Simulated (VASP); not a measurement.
# Re3B (Cmcm) in VASP: single point with LDA

Aim: the single point of Re3B with LDA.

Program: VASP 6.6.1. These are calculated values, not measurements. Logs are shortened: lines on timing, memory, paths and dates and some standing lists are left out, and cuts for length are marked.

### Step 1. The cell of the first run

It takes space group Cmcm (No. 63, orthorhombic). The conventional cell has a = 2.867 Å, b = 9.285 Å, c = 7.228 Å, α = 90.00°, β = 90.00°, γ = 90.00°. Within 2.9 Å of Re (site symmetry m2m) lie 2 B at 2.19 Å and 10 Re at 2.74 to 2.87 Å. Within 2.9 Å of Re (site symmetry m) lie 3 B at 2.22 to 2.54 Å and 10 Re at 2.64 to 2.87 Å. B (site symmetry m2m) has 8 Re at 2.19 to 2.54 Å and 2 B at 2.87 Å within 2.9 Å.

### Step 2. Single point, LDA, non-collinear spin, zero start, spin-orbit coupling

Input file INCAR:

```
SYSTEM = Re3B
ALGO = Normal
EDIFF = 1E-6
ENCUT = 520
GGA = CA
GGA_COMPAT = .False.
ISIF = 2
ISMEAR = 0
KPAR = 4
LASPH = .True.
LCHARG = .False.
LMAXMIX = 4
LNONCOLLINEAR = .True.
LORBIT = 11
LORBMOM = .True.
LREAL = .False.
LSORBIT = .True.
LWAVE = .False.
MAGMOM = 0 0 0 0 0 0 0 0 0 0 0 0 0 0 0 0 0 0 0 0 0 0 0 0
NBANDS = 66
NELM = 150
PREC = Accurate
SIGMA = 0.1
```

Input file KPOINTS:

```
k-points
0
Gamma
  10 10 4
  0 0 0
```

Input file POSCAR:

```
Re3B
1.0
    1.4334418537     -4.6426471176      0.0000000000
    1.4334418537      4.6426471176      0.0000000000
    0.0000000000      0.0000000000      7.2281593998
Re B
6 2
Direct
    0.5753824551      0.4246175449      0.2500000000
    0.4246175449      0.5753824551      0.7500000000
    0.8668213518      0.1331786482      0.0646788778
    0.1331786482      0.8668213518      0.5646788778
    0.1331786482      0.8668213518      0.9353211222
    0.8668213518      0.1331786482      0.4353211222
    0.2543737054      0.7456262946      0.2500000000
    0.7456262946      0.2543737054      0.7500000000
```

Potentials or basis: VASP PAW LDA potentials, release 64 (Re, B).

Started as:

```console
cat potpaw_LDA.64/Re/POTCAR potpaw_LDA.64/B/POTCAR > POTCAR
mpirun -np 4 vasp_ncl > vasp.out
```

OUTCAR:

```text
SYSTEM = Re3B
   EDIFF = 1E-6
   ENCUT = 520
   GGA = CA
   ISIF = 2
   ISMEAR = 0
   LASPH = .True.
   LNONCOLLINEAR = .True.
   LORBIT = 11
   LREAL = .False.
   LSORBIT = .True.
   NELM = 150
   PREC = Accurate

 ion  position               nearest neighbor table
   1  0.575  0.425  0.250-   7 2.19   7 2.19   4 2.74   4 2.74   5 2.74   5 2.74   6 2.76   3 2.76
                             3 2.76   6 2.76   6 3.02   3 3.02
   2  0.425  0.575  0.750-   8 2.19   8 2.19   3 2.74   3 2.74   6 2.74   6 2.74   5 2.76   5 2.76
                             4 2.76   4 2.76   5 3.02   4 3.02
   3  0.867  0.133  0.065-   7 2.22   7 2.22   8 2.54   5 2.64   6 2.68   2 2.74   2 2.74   1 2.76
                             1 2.76   5 2.76   5 2.76   1 3.02
   4  0.133  0.867  0.565-   8 2.22   8 2.22   7 2.54   6 2.64   5 2.68   1 2.74   1 2.74   2 2.76
                             2 2.76   6 2.76   6 2.76   2 3.02
   5  0.133  0.867  0.935-   8 2.22   8 2.22   7 2.54   3 2.64   4 2.68   1 2.74   1 2.74   2 2.76
                             2 2.76   3 2.76   3 2.76   2 3.02
   6  0.867  0.133  0.435-   7 2.22   7 2.22   8 2.54   4 2.64   3 2.68   2 2.74   2 2.74   1 2.76
                             1 2.76   4 2.76   4 2.76   1 3.02
   7  0.254  0.746  0.250-   1 2.19   1 2.19   3 2.22   3 2.22   6 2.22   6 2.22   5 2.54   4 2.54

   8  0.746  0.254  0.750-   2 2.19   2 2.19   5 2.22   4 2.22   4 2.22   5 2.22   6 2.54   3 2.54

  LATTYP: Found a base centered orthorhombic cell.
 ALAT       =     2.8668837074
 B/A-ratio  =     3.2388109121
 C/A-ratio  =     2.5212600641

  Lattice vectors:

 A1 = (   1.4334418537,  -4.6426471176,   0.0000000000)
 A2 = (   1.4334418537,   4.6426471176,   0.0000000000)
 A3 = (   0.0000000000,   0.0000000000,   7.2281593998)

Analysis of symmetry for initial positions (statically):
=====================================================================
 Subroutine PRICEL returns:
 Original cell was already a primitive cell.

 Routine SETGRP: Setting up the symmetry group for a
 base centered orthorhombic supercell.

 Subroutine GETGRP returns: Found  8 space group operations
 (whereof  4 operations were pure point group operations)
 out of a pool of  8 trial point group operations.

The static configuration has the point symmetry C_2h.
 The point group associated with its full space group is D_2h.

Analysis of symmetry for dynamics (positions and initial velocities):
=====================================================================
 Subroutine PRICEL returns:
 Original cell was already a primitive cell.

 Routine SETGRP: Setting up the symmetry group for a
 base centered orthorhombic supercell.

 Subroutine GETGRP returns: Found  8 space group operations
 (whereof  4 operations were pure point group operations)
 out of a pool of  8 trial point group operations.

The dynamic configuration has the point symmetry C_2h.
 The point group associated with its full space group is D_2h.

Analysis of structural, dynamic, and magnetic symmetry:
=====================================================================
 Subroutine PRICEL returns:
 Original cell was already a primitive cell.

 Routine SETGRP: Setting up the symmetry group for a
 base centered orthorhombic supercell.

 Subroutine GETGRP returns: Found  8 space group operations
 (whereof  4 operations were pure point group operations)
 out of a pool of  8 trial point group operations.

The overall configuration has the point symmetry C_2h.
 The point group associated with its full space group is D_2h.

 Subroutine INISYM returns: Found  8 space group operations
 (whereof  4 operations are pure point group operations),
 and found     1 'primitive' translations

----------------------------------------------------------------------------------------

                                     Primitive cell

  volume of cell :      96.2063

  direct lattice vectors                    reciprocal lattice vectors
     1.433441854 -4.642647118  0.000000000     0.348810800 -0.107697180  0.000000000
     1.433441854  4.642647118  0.000000000     0.348810800  0.107697180  0.000000000
     0.000000000  0.000000000  7.228159400     0.000000000  0.000000000  0.138347807

  length of vectors
     4.858901914  4.858901914  7.228159400     0.365058429  0.365058429  0.138347807

  position of ions in fractional coordinates (direct lattice)
     0.575382455  0.424617545  0.250000000
     0.424617545  0.575382455  0.750000000
     0.866821352  0.133178648  0.064678878
     0.133178648  0.866821352  0.564678878
     0.133178648  0.866821352  0.935321122
     0.866821352  0.133178648  0.435321122
     0.254373705  0.745626295  0.250000000
[... 1672 lines left out ...]
  energy-cutoff  :      520.00
  volume of cell :       96.21
      direct lattice vectors                 reciprocal lattice vectors
     1.433441854 -4.642647118  0.000000000     0.348810800 -0.107697180  0.000000000
     1.433441854  4.642647118  0.000000000     0.348810800  0.107697180  0.000000000
     0.000000000  0.000000000  7.228159400     0.000000000  0.000000000  0.138347807

 POSITION                                       TOTAL-FORCE (eV/Angst)
 -----------------------------------------------------------------------------------
      1.43344     -0.69995      1.80704         0.000000      0.066090     -0.000000
      1.43344      0.69995      5.42112         0.000000     -0.066090      0.000000
      1.43344     -3.40604      0.46751         0.000000     -0.062849     -0.042950
      1.43344      3.40604      4.08159         0.000000      0.062849     -0.042950
      1.43344      3.40604      6.76065         0.000000      0.062849      0.042950
      1.43344     -3.40604      3.14657         0.000000     -0.062849      0.042950
      1.43344      2.28071      1.80704         0.000000     -0.010777      0.000000
      1.43344     -2.28071      5.42112         0.000000      0.010777      0.000000
 -----------------------------------------------------------------------------------
    total drift:                                0.000000      0.000000      0.000000

  FREE ENERGIE OF THE ION-ELECTRON SYSTEM (eV)
  ---------------------------------------------------
  free  energy   TOTEN  =      -100.9841840392 eV

  energy  without entropy=     -100.9615538946  energy(sigma->0) =     -100.97286897

 orbital moment (x)

 # of ion     p       d       tot
 ----------------------------------------
  1         0.000  -0.000  -0.000
  2         0.000  -0.000  -0.000
  3        -0.000   0.000   0.000
  4         0.000  -0.000  -0.000
  5        -0.000   0.000   0.000
  6         0.000  -0.000  -0.000
  7         0.000   0.000   0.000
  8         0.000   0.000   0.000
 ----------------------------------------
            0.000   0.000   0.000

 orbital moment (y)

 # of ion     p       d       tot
 ----------------------------------------
  1        -0.000  -0.000  -0.000
  2        -0.000   0.000  -0.000
  3        -0.000   0.000   0.000
  4         0.000  -0.000  -0.000
  5        -0.000   0.000   0.000
  6        -0.000  -0.000  -0.000
  7         0.000   0.000   0.000
  8        -0.000   0.000  -0.000
 ----------------------------------------
           -0.000   0.000  -0.000

 orbital moment (z)

 # of ion     p       d       tot
 ----------------------------------------
  1         0.000   0.000   0.000
  2         0.000   0.000   0.000
  3        -0.000   0.000  -0.000
  4         0.000   0.000   0.000
  5         0.000   0.000   0.000
  6         0.000   0.000   0.000
  7         0.000   0.000   0.000
  8         0.000   0.000   0.000
 ----------------------------------------
            0.000   0.000   0.000

 Spin-Orbit-Coupling matrix elements

 Ion:    1  E_soc:     -0.5929187
 l=   1
     0.0000000    -0.0402946    -0.0402478
    -0.0402946     0.0000000    -0.0428417
    -0.0402478    -0.0428417     0.0000000
 l=   2
     0.0000000    -0.0109158     0.0000000    -0.0110506    -0.0430759
    -0.0109158     0.0000000    -0.0366237    -0.0125015    -0.0107455
     0.0000000    -0.0366237     0.0000000    -0.0371622     0.0000000
    -0.0110506    -0.0125015    -0.0371622     0.0000000    -0.0110001
    -0.0430759    -0.0107455     0.0000000    -0.0110001     0.0000000
 l=   3
     0.0000000     0.0000000     0.0000000     0.0000000     0.0000000     0.0000000     0.0000000
     0.0000000     0.0000000     0.0000000     0.0000000     0.0000000     0.0000000     0.0000000
     0.0000000     0.0000000     0.0000000     0.0000000     0.0000000     0.0000000     0.0000000
     0.0000000     0.0000000     0.0000000     0.0000000     0.0000000     0.0000000     0.0000000
[... 129 lines left out ...]
 l=   2
     0.0000000     0.0000000     0.0000000     0.0000000     0.0000000
     0.0000000     0.0000000     0.0000000     0.0000000     0.0000000
     0.0000000     0.0000000     0.0000000     0.0000000     0.0000000
     0.0000000     0.0000000     0.0000000     0.0000000     0.0000000
     0.0000000     0.0000000     0.0000000     0.0000000     0.0000000
 l=   3
     0.0000000     0.0000000     0.0000000     0.0000000     0.0000000     0.0000000     0.0000000
     0.0000000     0.0000000     0.0000000     0.0000000     0.0000000     0.0000000     0.0000000
     0.0000000     0.0000000     0.0000000     0.0000000     0.0000000     0.0000000     0.0000000
     0.0000000     0.0000000     0.0000000     0.0000000     0.0000000     0.0000000     0.0000000
     0.0000000     0.0000000     0.0000000     0.0000000     0.0000000     0.0000000     0.0000000
     0.0000000     0.0000000     0.0000000     0.0000000     0.0000000     0.0000000     0.0000000
     0.0000000     0.0000000     0.0000000     0.0000000     0.0000000     0.0000000     0.0000000

 total charge

# of ion       s       p       d       tot
------------------------------------------
    1        0.598   0.722   4.978   6.297
    2        0.598   0.722   4.978   6.297
    3        0.602   0.736   4.990   6.327
    4        0.602   0.736   4.990   6.327
    5        0.602   0.736   4.990   6.327
    6        0.602   0.736   4.990   6.327
    7        0.702   1.247   0.000   1.949
    8        0.702   1.247   0.000   1.949
--------------------------------------------------
tot          5.004   6.882  29.914  41.801

 magnetization (x)

# of ion       s       p       d       tot
------------------------------------------
    1        0.000   0.000   0.000   0.000
    2        0.000   0.000   0.000   0.000
    3        0.000  -0.000  -0.000  -0.000
    4       -0.000   0.000   0.000   0.000
    5        0.000  -0.000  -0.000  -0.000
    6       -0.000   0.000   0.000   0.000
    7        0.000   0.000   0.000   0.000
    8        0.000   0.000   0.000   0.000
--------------------------------------------------
tot          0.000   0.000   0.000   0.000

 magnetization (y)

# of ion       s       p       d       tot
------------------------------------------
    1        0.000   0.000   0.000   0.000
    2        0.000   0.000   0.000   0.000
    3        0.000   0.000   0.000   0.000
    4        0.000   0.000   0.000   0.000
    5        0.000   0.000   0.000   0.000
    6        0.000   0.000   0.000   0.000
    7        0.000   0.000   0.000   0.000
    8        0.000   0.000   0.000   0.000
--------------------------------------------------
tot          0.000   0.000   0.000   0.000

 magnetization (z)

# of ion       s       p       d       tot
------------------------------------------
    1        0.000   0.000   0.000   0.000
    2        0.000   0.000   0.000   0.000
    3        0.000   0.000   0.000   0.000
    4        0.000   0.000   0.000   0.000
    5        0.000   0.000   0.000   0.000
    6        0.000   0.000   0.000   0.000
    7        0.000   0.000   0.000   0.000
    8        0.000   0.000   0.000   0.000
--------------------------------------------------
tot          0.000   0.000   0.000   0.000
```

Wall time 6.7 min (4 MPI ranks of Intel Xeon 6975P-C (Granite Rapids), shared host); peak memory 0.96 GiB.

What came out:

| Quantity | Value |
| --- | --- |
| Free energy | -100.9842 eV |
| Pressure | 2.5 GPa |
| Largest force | 0.076 eV/Å |
| Net moment | 0.00 μB per cell |
| Valence electrons inside the program's atomic spheres | Re 6.30, 6.33; B 1.95 |

Forces in eV/Å, atoms in the order of the input:
```
Re   0.000  0.066  0.000
Re   0.000 -0.066  0.000
Re   0.000 -0.063 -0.043
Re   0.000  0.063 -0.043
Re   0.000  0.063  0.043
Re   0.000 -0.063  0.043
B    0.000 -0.011  0.000
B    0.000  0.011  0.000
```

Moments on the atoms (μB; x, y, z):
```
Re  0.00 0.00 0.00
Re  0.00 0.00 0.00
Re  0.00 0.00 0.00
Re  0.00 0.00 0.00
Re  0.00 0.00 0.00
Re  0.00 0.00 0.00
B   0.00 0.00 0.00
B   0.00 0.00 0.00
```
